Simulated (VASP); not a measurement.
AlZnPSe (an interface model), 12 atoms in the cell. The cell holds a interface, 12 atoms: a = 3.868 Å, b = 3.868 Å, c = 23.601 Å, α = 119.45°, β = 60.55°, γ = 120.00°. 

* Program: VASP 6.6.1
* Task: single point
* Functional: PBEsol
* Potentials or basis: VASP PAW PBE potentials, release 64 (P, Al, Se, Zn)
* Cutoff: 520 eV
* k mesh: 9 × 9 × 1
* Occupations: gaussian, width 0.02 eV
* Spin: no spin polarisation
* Dipole correction: no
* Further INCAR settings: ALGO = Fast; EDIFF = 1e-07; NBANDS = 51

Potentials or basis: VASP PAW PBE potentials, release 64 (P, Al, Se, Zn).

Launch:

```bash
$ cat potpaw_PBE.64/P/POTCAR potpaw_PBE.64/Al/POTCAR potpaw_PBE.64/Se/POTCAR potpaw_PBE.64/Zn/POTCAR > POTCAR
$ mpirun -np 1 vasp_std > vasp.out
```

Hardware: 1 thread of AMD EPYC 9R45 96-Core Processor (Zen 5), with other jobs on the host.

Task: How long does it take, and how much memory?

Result: Run time: 5.8 min on 1 thread of AMD EPYC 9R45 96-Core Processor (Zen 5), with other jobs on the host, peak memory 0.55 GiB. Counts: scf iterations 18, k points 25.
